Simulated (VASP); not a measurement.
# HgPd (P4/mmm) in VASP: single point with r2SCAN

Aim: the single point of HgPd with r2SCAN.

Everything below comes from runs of VASP 6.6.1. Logs are shortened: lines on timing, memory, paths and dates and some standing lists are left out, and cuts for length are marked.

### Step 1. The cell of the first run

It takes space group P4/mmm (No. 123, tetragonal). Conventional cell: a = 3.061 Å, b = 3.061 Å, c = 3.775 Å, α = 90.00°, β = 90.00°, γ = 90.00°. Within 3.8 Å of Hg (site symmetry 4/mmm) lie 8 Pd at 2.87 Å and 6 Hg at 3.06 to 3.77 Å. Pd (site symmetry 4/mmm) has 8 Hg at 2.87 Å and 6 Pd at 3.06 to 3.77 Å within 3.8 Å.

### Step 2. Single point, r2SCAN

POSCAR

```
HgPd
1.0
    3.0613919037      0.0000000000      0.0000000000
    0.0000000000      3.0613919037      0.0000000000
    0.0000000000      0.0000000000      3.7747703200
Hg Pd
1 1
Direct
    0.0000000000      0.0000000000      0.0000000000
    0.5000000000      0.5000000000      0.5000000000
```

INCAR.step1

```
PREC = Accurate ; ENCUT = 520
ISMEAR = -1 ; SIGMA = 0.08
LREAL = False ; LASPH = True
NELM = 100 ; NBANDS = 18
GGA = PE ; ALGO = Normal
EDIFF = 1E-4 ; LWAVE = True
LCHARG = False
```

INCAR.step2

```
PREC = Accurate ; ENCUT = 520
EDIFF = 1E-6 ; ISMEAR = -1
SIGMA = 0.08 ; LREAL = False
LASPH = True ; NELM = 100
ALGO = Normal ; ISIF = 2
LWAVE = False ; LCHARG = False
METAGGA = R2SCAN ; LMIXTAU = True
NBANDS = 18 ; ISTART = 1
```

KPOINTS

```
Automatic mesh
0
Gamma
  12 12 10
```

Potentials or basis: VASP PAW PBE potentials, release 64 (Hg, Pd).

Command:

```console
cat potpaw_PBE.64/Hg/POTCAR potpaw_PBE.64/Pd/POTCAR > POTCAR
cp INCAR.step1 INCAR
mpirun -np 1 vasp_std > vasp.out
cp INCAR.step2 INCAR
mpirun -np 1 vasp_std > vasp.out
```

OUTCAR:

```text
PREC = Accurate
   ENCUT = 520
   EDIFF = 1E-6
   ISMEAR = -1
   LREAL = False
   LASPH = True
   NELM = 100
   ISIF = 2
   METAGGA = R2SCAN
   ISTART = 1

 ion  position               nearest neighbor table
   1  0.000  0.000  0.000-   2 2.87   2 2.87   2 2.87   2 2.87   2 2.87   2 2.87   2 2.87   2 2.87

   2  0.500  0.500  0.500-   1 2.87   1 2.87   1 2.87   1 2.87   1 2.87   1 2.87   1 2.87   1 2.87

  LATTYP: Found a simple tetragonal cell.
 ALAT       =     3.0613919037
 C/A-ratio  =     1.2330242056

  Lattice vectors:

 A1 = (   3.0613919037,   0.0000000000,   0.0000000000)
 A2 = (   0.0000000000,   3.0613919037,   0.0000000000)
 A3 = (   0.0000000000,   0.0000000000,   3.7747703200)

Analysis of symmetry for initial positions (statically):
=====================================================================
 Subroutine PRICEL returns:
 Original cell was already a primitive cell.

 Routine SETGRP: Setting up the symmetry group for a
 simple tetragonal supercell.

 Subroutine GETGRP returns: Found 16 space group operations
 (whereof 16 operations were pure point group operations)
 out of a pool of 16 trial point group operations.

The static configuration has the point symmetry D_4h.

Analysis of symmetry for dynamics (positions and initial velocities):
=====================================================================
 Subroutine PRICEL returns:
 Original cell was already a primitive cell.

 Routine SETGRP: Setting up the symmetry group for a
 simple tetragonal supercell.

 Subroutine GETGRP returns: Found 16 space group operations
 (whereof 16 operations were pure point group operations)
 out of a pool of 16 trial point group operations.

The dynamic configuration has the point symmetry D_4h.

 Subroutine INISYM returns: Found 16 space group operations
 (whereof 16 operations are pure point group operations),
 and found     1 'primitive' translations

----------------------------------------------------------------------------------------

                                     Primitive cell

  volume of cell :      35.3776

  direct lattice vectors                    reciprocal lattice vectors
     3.061391904  0.000000000  0.000000000     0.326648803  0.000000000  0.000000000
     0.000000000  3.061391904  0.000000000     0.000000000  0.326648803  0.000000000
     0.000000000  0.000000000  3.774770320     0.000000000  0.000000000  0.264916780

  length of vectors
     3.061391904  3.061391904  3.774770320     0.326648803  0.326648803  0.264916780

  position of ions in fractional coordinates (direct lattice)
     0.000000000  0.000000000  0.000000000
     0.500000000  0.500000000  0.500000000

  ion indices of the primitive-cell ions
   primitive index   ion index
                 1           1
                 2           2

----------------------------------------------------------------------------------------

 KPOINTS: Automatic mesh

Automatic generation of k-mesh.
 Grid dimensions read from file:
 generate k-points for:   12   12   10

 Generating k-lattice:

  Cartesian coordinates                     Fractional coordinates (reciprocal lattice)
     0.027220734  0.000000000  0.000000000     0.083333333  0.000000000  0.000000000
     0.000000000  0.027220734  0.000000000     0.000000000  0.083333333  0.000000000
     0.000000000  0.000000000  0.026491678     0.000000000  0.000000000  0.100000000

  Length of vectors
     0.027220734  0.027220734  0.026491678

  Shift w.r.t. Gamma in fractional coordinates (k-lattice)
     0.000000000  0.000000000  0.000000000

 Subroutine IBZKPT returns following result:
 ===========================================

 Found    168 irreducible k-points:

 Following reciprocal coordinates:
            Coordinates               Weight
  0.000000  0.000000  0.000000      1.000000
  0.083333  0.000000  0.000000      4.000000
  0.166667  0.000000  0.000000      4.000000
  0.250000  0.000000  0.000000      4.000000
  0.333333  0.000000  0.000000      4.000000
  0.416667  0.000000  0.000000      4.000000
[... 16 lines left out ...]
  0.333333  0.333333  0.000000      4.000000
  0.416667  0.333333  0.000000      8.000000
 [... further k-points ...]
   k-points           NKPTS =    168   k-points in BZ     NKDIM =    168   number of bands    NBANDS=     18
   number of dos      NEDOS =    301   number of ions     NIONS =      2
   total plane-waves  NPLWV =  16128
   dimension x,y,z NGX =    24 NGY =   24 NGZ =   28
   dimension x,y,z NGXF=    48 NGYF=   48 NGZF=   56
   ions per type =               1   1
   NGX,Y,Z   is equivalent  to a cutoff of  13.03, 13.03, 12.33 a.u.
   NGXF,Y,Z  is equivalent  to a cutoff of  26.07, 26.07, 24.66 a.u.
 SYSTEM =  unknown system
   PREC   = accura    normal or accurate (medium, high low for compatibility)
   ISTART =      1    job   : 0-new  1-cont  2-samecut
   ICHARG =      0    charge: 1-file 2-atom 10-const
   ISPIN  =      1    spin polarized calculation?
   LNONCOLLINEAR =      F non collinear calculations
   LSORBIT =      F    spin-orbit coupling
   LASPH  =      T    aspherical Exc in radial PAW
   ENCUT  =  520.0 eV  38.22 Ry    6.18 a.u.   5.69  5.69  7.02*2*pi/ulx,y,z
   NELM   =    100;   NELMIN=  2; NELMDL=  0     # of ELM steps
   EDIFF  = 0.1E-05   stopping-criterion for ELM
   LREAL  =      F    real-space projection
   EDIFFG = 0.1E-04   stopping-criterion for IOM
   NSW    =      0    number of steps for IOM
   IBRION =     -1    ionic relax: 0-MD 1-quasi-New 2-CG
   NFREE  =      0    steps in history (QN), initial steepest desc. (CG)
   ISIF   =      2    stress and relaxation
   ISYM   =      2    0-nonsym 1-usesym 2-fastsym
   POTIM  = 0.5000    time-step for ionic-motion
   TEBEG  =    0.0;   TEEND  =   0.0 temperature during run
   PSTRESS=    0.0 pullay stress
   NELECT =      22.0000    total number of electrons
   NUPDOWN=      -1.0000    fix difference up-down
   EMIN   =  10.00;   EMAX   =-10.00  energy-range for DOS
   EFERMI =   0.00;   METHOD = LEGACY
   ISMEAR =    -1;   SIGMA  =   0.08  broadening in eV -4-tet -1-fermi 0-gaus
   EFERMI_NEDOS =   21; number of points for ismear=-14 and -15
   IALGO  =     38    algorithm
   IMIX   =      4    mixing-type and parameters
     AMIX     =   0.40;   BMIX     =  1.00
     AMIX_MAG =   1.60;   BMIX_MAG =  1.00
  volume/ion in A,a.u.               =      17.69       119.37
  Fermi-wavevector in a.u.,A,eV,Ry     =   1.397353  2.640615 26.566689  1.952597
  Thomas-Fermi vector in A             =   2.520618
   LORBIT       =      0    0 simple, 1 ext, 2 COOP (PROOUT), +10 PAW based schemes
   METAGGA = R2SCAN    functional components
   LHFCALC =     F    Hartree Fock is set to
   AEXX    =    0.0000 exact exchange contribution
   IVDW    =     0    specifies the selected vdW correction
   LEPSILON=     F    determine dielectric tensor
   LRPA    =     F    only Hartree local field effects (RPA)
 non-spin polarized calculation
  energy-cutoff  :      520.00
  volume of cell :       35.38
 maximum number of plane-waves:       970
 NGX is ok and might be reduce to    24
   NGX = 11   NGY = 11   NGZ = 15

 number of electron      22.0000001 magnetization

 Free energy of the ion-electron system (eV)
  ---------------------------------------------------
  ext. energy  EPLUGINS =         0.00000000
  ---------------------------------------------------
  free energy    TOTEN  =       -72.70924318 eV

  energy without entropy =      -72.69858684  energy(sigma->0) =      -72.70391501

 E-fermi :   6.3952     XC(G=0): -13.1197

 val. band max:        6.3927062327   @ k =   0.5000   0.0833   0.3000
 cond. band min:       6.4034984752   @ k =   0.2500   0.2500   0.5000
 fundamental gap:      0.0107922425
 Fermi energy:         6.3951959470

 k-point     1 :       0.0000    0.0000    0.0000
  band No.  band energies     occupation
      1      -3.2835      2.00000
      2      -2.4544      2.00000
      3      -2.0889      2.00000
      4      -0.9374      2.00000
      5      -0.9374      2.00000
      6      -0.5009      2.00000
[... 10 lines left out ...]
     17      22.6590      0.00000
     18      22.8679      0.00000

 k-point     2 :       0.0833    0.0000    0.0000
  band No.  band energies     occupation
      1      -3.1422      2.00000
      2      -2.3898      2.00000
      3      -2.0435      2.00000
      4      -0.9820      2.00000
      5      -0.9189      2.00000
      6      -0.5406      2.00000
[... 10 lines left out ...]
     17      22.7601      0.00000
     18      23.3865      0.00000

 k-point     3 :       0.1667    0.0000    0.0000
  band No.  band energies     occupation
      1      -2.7818      2.00000
      2      -2.1574      2.00000
      3      -1.9086      2.00000
      4      -1.1020      2.00000
      5      -0.8675      2.00000
      6      -0.6475      2.00000
[... 10 lines left out ...]
     17      22.8446      0.00000
     18      23.2760      0.00000

 k-point     4 :       0.2500    0.0000    0.0000
  band No.  band energies     occupation
      1      -2.4465      2.00000
      2      -1.7493      2.00000
      3      -1.5253      2.00000
      4      -1.2616      2.00000
      5      -0.7952      2.00000
      6      -0.7899      2.00000
[... 10 lines left out ...]
     17      22.0854      0.00000
     18      22.1816      0.00000

 k-point     5 :       0.3333    0.0000    0.0000
  band No.  band energies     occupation
      1      -2.2476      2.00000
      2      -1.5267      2.00000
      3      -1.4166      2.00000
      4      -0.9284      2.00000
      5      -0.7204      2.00000
      6      -0.5464      2.00000
[... 10 lines left out ...]
     17      20.6841      0.00000
     18      22.0463      0.00000

 k-point     6 :       0.4167    0.0000    0.0000
  band No.  band energies     occupation
      1      -2.1308      2.00000
      2      -1.5273      2.00000
      3      -1.3635      2.00000
      4      -1.0275      2.00000
      5      -0.6637      2.00000
      6       0.6678      2.00000
[... 10 lines left out ...]
     17      20.2376      0.00000
     18      22.1384      0.00000

 k-point     7 :       0.5000    0.0000    0.0000
  band No.  band energies     occupation
      1      -2.0906      2.00000
      2      -1.5673      2.00000
      3      -1.3023      2.00000
      4      -1.0632      2.00000
      5      -0.6426      2.00000
      6       1.6151      2.00000
[... 10 lines left out ...]
     17      21.5197      0.00000
     18      22.3868      0.00000

 k-point     8 :       0.0833    0.0833    0.0000
  band No.  band energies     occupation
      1      -2.9971      2.00000
      2      -2.3294      2.00000
      3      -2.0022      2.00000
      4      -1.0045      2.00000
      5      -0.9289      2.00000
      6      -0.5811      2.00000
[... 10 lines left out ...]
     17      22.8811      0.00000
     18      23.5294      0.00000
[... 229 lines left out ...]
     17      21.2638      0.00000
     18      22.0954      0.00000

 k-point    20 :       0.3333    0.2500    0.0000
  band No.  band energies     occupation
      1      -1.7985      2.00000
      2      -1.5764      2.00000
      3      -1.5383      2.00000
      4      -1.2942      2.00000
      5      -1.1293      2.00000
      6       0.5042      2.00000
[... 10 lines left out ...]
     17      20.0364      0.00000
     18      20.6791      0.00000

 k-point    21 :       0.4167    0.2500    0.0000
  band No.  band energies     occupation
      1      -1.8980      2.00000
      2      -1.6976      2.00000
      3      -1.4981      2.00000
      4      -1.3552      2.00000
      5      -0.9939      2.00000
      6       1.5768      2.00000
[... 10 lines left out ...]
     17      18.8637      0.00000
     18      19.1463      0.00000

 k-point    22 :       0.5000    0.2500    0.0000
  band No.  band energies     occupation
      1      -1.9356      2.00000
      2      -1.7433      2.00000
      3      -1.4839      2.00000
      4      -1.3749      2.00000
      5      -0.9514      2.00000
      6       2.2717      2.00000
[... 10 lines left out ...]
     17      18.1399      0.00000
     18      18.1850      0.00000

 k-point    23 :       0.3333    0.3333    0.0000
  band No.  band energies     occupation
      1      -2.0307      2.00000
      2      -1.6758      2.00000
      3      -1.5329      2.00000
      4      -1.5146      2.00000
      5      -0.7039      2.00000
      6       1.1855      2.00000
[... 10 lines left out ...]
     17      19.4205      0.00000
     18      20.0354      0.00000

 k-point    24 :       0.4167    0.3333    0.0000
  band No.  band energies     occupation
      1      -2.1899      2.00000
      2      -1.7821      2.00000
      3      -1.6287      2.00000
      4      -1.5368      2.00000
      5      -0.4522      2.00000
      6       1.9418      2.00000
[... 10 lines left out ...]
     17      18.5608      0.00000
     18      19.0860      0.00000

 [... further k-points ...]

------------------------ aborting loop because EDIFF is reached ----------------------------------------

  FORCE on cell =-STRESS in cart. coord.  units (eV):
  Direction    XX          YY          ZZ          XY          YZ          ZX
  --------------------------------------------------------------------------------------
  -------------------------------------------------------------------------------------
  Total       -0.0426294     -0.0426294     -0.0359117      0.0000000     -0.0000000      0.0000000
  in kB       -1.9305964     -1.9305964     -1.6263671      0.0000000     -0.0000000      0.0000000
  external PRESSURE =      -1.8291866 kB  Pullay stress =       0.0000000 kB

 VOLUME and BASIS-vectors are now :
 -----------------------------------------------------------------------------
  energy-cutoff  :      520.00
  volume of cell :       35.38
      direct lattice vectors                 reciprocal lattice vectors
     3.061391904  0.000000000  0.000000000     0.326648803  0.000000000  0.000000000
     0.000000000  3.061391904  0.000000000     0.000000000  0.326648803  0.000000000
     0.000000000  0.000000000  3.774770320     0.000000000  0.000000000  0.264916780

 POSITION                                       TOTAL-FORCE (eV/Angst)
 -----------------------------------------------------------------------------------
      0.00000      0.00000      0.00000         0.000000      0.000000      0.000000
      1.53070      1.53070      1.88739         0.000000      0.000000      0.000000
 -----------------------------------------------------------------------------------
    total drift:                                0.000000      0.000000     -0.000000

  FREE ENERGIE OF THE ION-ELECTRON SYSTEM (eV)
  ---------------------------------------------------
  free  energy   TOTEN  =       -72.7092431774 eV

  energy  without entropy=      -72.6985868439  energy(sigma->0) =      -72.70391501
```

It took 2.7 min on 1 thread of Intel Xeon Platinum 8259CL at 2.50GHz (Skylake/Cascade Lake), shared host; peak memory 0.24 GiB.

What came out:

```yaml
Free_energy: -72.7092 eV
Pressure: -0.2 GPa
Band_gap_on_the_k_mesh: zero (bands 11 and 12 overlap by 3.66 eV)
```

Levels at points of the mesh, in eV from the Fermi level:
```
           k point  band 7  band 8  band 9  band 10  band 11  band 12  band 13  band 14  band 15  band 16
(0.00, 0.00, 0.00)   -3.39   -2.84   -1.61    -1.61    -1.47     2.72     8.23     8.54     8.54    15.17
(0.50, 0.00, 0.00)   -3.82   -3.48   -3.42    -2.47    -1.99     0.20     9.97    10.07    11.10    11.35
(0.50, 0.50, 0.00)   -1.88   -1.82   -1.82    -0.90     0.16     0.16     2.96     6.44    10.34    11.32
(0.00, 0.00, 0.50)   -5.30   -3.75   -2.38    -2.38    -1.94    -1.61    12.99    12.99    14.53    14.74
(0.50, 0.00, 0.50)   -3.06   -1.82   -1.61    -1.47    -1.29    -0.62     1.75     4.45    14.34    14.74
(0.50, 0.50, 0.50)   -4.01   -4.01   -1.77    -0.89     1.42     5.47     5.47     6.57     6.57     7.28
```

Caveat: the PAW data sets were made with another functional, which shifts forces and pressure a little; spin-orbit coupling is left out, which moves the levels of the heavy elements.
